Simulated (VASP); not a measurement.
# CeB2Rh2C (I4/mmm) in VASP: further runs, part 2 of 2

VASP 6.6.1. The steps go on from the part before.

## Step 3: Relaxation of cell and atoms, LDA+U

This run uses another cell than the first one, of 12.77 Å³/atom.

Contents of INCAR:

```
PREC = Accurate ; ENCUT = 600
EDIFF = 1E-6 ; ISMEAR = 1
SIGMA = 0.005 ; LREAL = False
LASPH = True ; NELM = 150
ALGO = Normal ; ISIF = 3
LWAVE = False ; LCHARG = False
LMAXMIX = 6 ; LDAU = True
LDAUTYPE = 2 ; LDAUL = -1 2 -1 -1
LDAUU = 0 1 0 0 ; LDAUJ = 0 0 0 0
LDAUPRINT = 1 ; GGA = CA
IBRION = 2 ; NSW = 60
EDIFFG = -0.01
```

Contents of KPOINTS:

```
Automatic mesh
0
Gamma
  5 5 5
```

Contents of POSCAR:

```
CeB2Rh2C
1.0
    0.0000000000      3.8676180000      0.0000000000
    3.8676180000      0.0000000000      0.0000000000
    1.9338090000      1.9338090000     -5.1205940000
C Rh B Ce
1 2 2 1
Direct
    0.0000000000      0.0000000000      0.0000000000
    0.7500000000      0.2500000000      0.5000000000
    0.2500000000      0.7500000000      0.5000000000
    0.1477200000      0.1477200000      0.7045600000
    0.8522800000      0.8522800000      0.2954400000
    0.5000000000      0.5000000000      0.0000000000
```

Potentials or basis: VASP PAW LDA potentials, release 64 (C, Rh_pv, B, Ce).

Started as:

```bash
cat potpaw_LDA.64/C/POTCAR potpaw_LDA.64/Rh_pv/POTCAR potpaw_LDA.64/B/POTCAR potpaw_LDA.64/Ce/POTCAR > POTCAR
mpirun -np 1 vasp_std > vasp.out
```

OUTCAR:

```text
PREC = Accurate
   ENCUT = 600
   EDIFF = 1E-6
   ISMEAR = 1
   LREAL = False
   LASPH = True
   NELM = 150
   ISIF = 3
   GGA = CA
   IBRION = 2
   NSW = 60
   EDIFFG = -0.01

 ion  position               nearest neighbor table
   1  0.000  0.000  0.000-   4 1.51   5 1.51
   2  0.750  0.250  0.500-   5 2.20   4 2.20   5 2.20   4 2.20   3 2.73   3 2.73   3 2.73   3 2.73
                             6 3.21   6 3.21   6 3.21   6 3.21
   3  0.250  0.750  0.500-   5 2.20   4 2.20   5 2.20   4 2.20   2 2.73   2 2.73   2 2.73   2 2.73
                             6 3.21   6 3.21   6 3.21   6 3.21
   4  0.148  0.148  0.705-   1 1.51   3 2.20   2 2.20   2 2.20   3 2.20
   5  0.852  0.852  0.295-   1 1.51   2 2.20   3 2.20   2 2.20   3 2.20
[... 1074 lines left out ...]
  o =  0.7794  v =  0.0000  0.0000  0.0000  0.0000  0.0000  0.0000  0.0000 -0.0000 -0.0000 -1.0000      0.0000  0.0000  0.0000  0.0000  0.0000  0.0000  0.0000  0.0000  0.0000  0.0000
  o =  0.7794  v =  0.0000  0.0000 -0.0000 -0.0000 -1.0000  0.0000  0.0000  0.0000  0.0000  0.0000      0.0000  0.0000  0.0000  0.0000  0.0000  0.0000  0.0000  0.0000  0.0000  0.0000

--------------------------------------- Ionic step       11  -------------------------------------------

 number of electron      52.0000004 magnetization

 Free energy of the ion-electron system (eV)
  ---------------------------------------------------
  ext. energy  EPLUGINS =         0.00000000
  ---------------------------------------------------
  free energy    TOTEN  =       -51.08200938 eV

  energy without entropy =      -51.08194241  energy(sigma->0) =      -51.08198706

 E-fermi :   9.6467     XC(G=0): -12.9424

 val. band max:        9.6460131513   @ k =   0.4000   0.4000   0.0000
 cond. band min:       9.6725328774   @ k =   0.4000   0.4000   0.2000
 fundamental gap:      0.0265197261
 Fermi energy:         9.6466642597

 k-point     1 :       0.0000    0.0000    0.0000
  band No.  band energies     occupation
      1     -36.5158      2.00000
      2     -36.5158      2.00000
      3     -36.2186      2.00000
      4     -36.1275      2.00000
      5     -36.1275      2.00000
      6     -36.1221      2.00000
[... 634 lines left out ...]
  FREE ENERGIE OF THE ION-ELECTRON SYSTEM (eV)
  ---------------------------------------------------
  free  energy   TOTEN  =       -51.0820093811 eV

  energy  without entropy=      -51.0819424081  energy(sigma->0) =      -51.08198706

 reached required accuracy - stopping structural energy minimisation
```

OSZICAR:

```text
N       E                     dE             d eps       ncg     rms          rms(c)
DAV:   1     0.556997829389E+03    0.55700E+03   -0.30178E+04  1148   0.224E+03
DAV:   2     0.147596323358E+02   -0.54224E+03   -0.52190E+03  1235   0.509E+02
DAV:   3    -0.523916840721E+02   -0.67151E+02   -0.65212E+02  1568   0.152E+02
DAV:   4    -0.571932626397E+02   -0.48016E+01   -0.47369E+01  1727   0.359E+01
[... 209 lines left out ...]
DAV:   5    -0.510820142435E+02    0.54117E-04   -0.65594E-04  1470   0.123E-01    0.290E-01
DAV:   6    -0.510820117474E+02    0.24961E-05   -0.66468E-05  1518   0.359E-02    0.271E-01
DAV:   7    -0.510820115330E+02    0.21440E-06   -0.55753E-05  1608   0.342E-02    0.201E-01
DAV:   8    -0.510820093599E+02    0.21731E-05   -0.25081E-05  1433   0.216E-02    0.662E-02
DAV:   9    -0.510820093811E+02   -0.21202E-07   -0.57582E-07   705   0.398E-03
  11 F= -.51082009E+02 E0= -.51081987E+02  d E =-.944531E-04
```

CONTCAR:

```text
CeB2Rh2C
   1.00000000000000
     0.0000000000000000    3.7861321148975895   -0.0000000000000000
     3.7861321148975895   -0.0000000000000000    0.0000000000000000
     1.8930660574487947    1.8930660574487947   -5.0067732383594059
  C               Rh              B               Ce
     1     2     2     1
Direct
     0.0000000000000000    0.0000000000000000    0.0000000000000000
     0.7500000000000000    0.2500000000000000    0.5000000000000000
     0.2500000000000000    0.7500000000000000    0.5000000000000000
     0.1489785308907575    0.1489785308907575    0.7020429382184848
     0.8510214691092426    0.8510214691092426    0.2979570617815150
     0.5000000000000000    0.5000000000000000    0.0000000000000000

  0.00000000E+00  0.00000000E+00  0.00000000E+00
  0.00000000E+00  0.00000000E+00  0.00000000E+00
  0.00000000E+00  0.00000000E+00  0.00000000E+00
  0.00000000E+00  0.00000000E+00  0.00000000E+00
  0.00000000E+00  0.00000000E+00  0.00000000E+00
  0.00000000E+00  0.00000000E+00  0.00000000E+00
```

Wall time 13 min (1 thread of Intel Xeon Platinum 8259CL at 2.50GHz (Skylake/Cascade Lake), shared host); peak memory 0.24 GiB.

Results:

| Item | Value |
| --- | --- |
| Free energy | -51.0820 eV |
| Relaxed volume | 11.96 Å³/atom |
| Relaxed cell | a = 3.786 Å, b = 3.786 Å, c = 5.678 Å, α = 70.52°, β = 70.52°, γ = 90.00° |
| Space group after relaxing (to 0.1 Å) | I4/mmm (No. 139) |
| Energy gained by relaxing | 35.3 meV/atom |
| Ionic steps | 11 |
| Pressure after relaxing | -0.1 GPa |
| Band gap on the k mesh | zero (bands 26 and 27 overlap by 0.63 eV) |

Forces on the atoms (eV/Å):
```
C    0.000  0.000  0.000
Rh   0.000  0.000  0.000
Rh   0.000  0.000  0.000
B    0.000  0.000  0.003
B    0.000  0.000 -0.003
Ce   0.000  0.000  0.000
```

Step by step:
```
step  energy change (eV)  largest force (eV/Å)  pressure (GPa)  volume (Å³)
   1              0.0000                0.0606          -13.08        76.60
   2              0.2476                0.6058           25.56        65.62
   3             -0.2081                0.3066           -0.34        71.91
   4             -0.2083                0.3130            0.01        71.81
   5             -0.2098                0.1833            0.07        71.72
   6             -0.2113                0.0179            0.04        71.76
   7             -0.2114                0.0124           -0.04        71.78
   8             -0.2115                0.0024           -0.25        71.83
   9             -0.2115                0.0030           -0.17        71.81
  10             -0.2115                0.0024            0.10        71.74
  11             -0.2115                0.0028           -0.08        71.77
```

Final structure:
```
C Rh B Ce
1.0
     0.00000    3.78613    0.00000
     3.78613    0.00000    0.00000
     1.89307    1.89307   -5.00677
C Rh B Ce
1 2 2 1
Direct
  0.00000 0.00000 0.00000
  0.75000 0.25000 0.50000
  0.25000 0.75000 0.50000
  0.14898 0.14898 0.70204
  0.85102 0.85102 0.29796
  0.50000 0.50000 0.00000
```

Eigenvalues of the final occupation matrices:
| site | spin | trace | eigenvalues |
| --- | --- | --- | --- |
| site 2 d | 1 | 3.70 | 0.66 0.74 0.76 0.76 0.78 |
| site 2 d | 2 | 3.70 | 0.66 0.74 0.76 0.76 0.78 |
| site 3 d | 1 | 3.70 | 0.66 0.74 0.76 0.76 0.78 |
| site 3 d | 2 | 3.70 | 0.66 0.74 0.76 0.76 0.78 |

Caveat: spin-orbit coupling is left out, which moves the levels of the heavy elements; U without spin polarisation on a metal has little footing. Spin polarisation is off, so any magnetic state and its effect on volume and gap are missing.
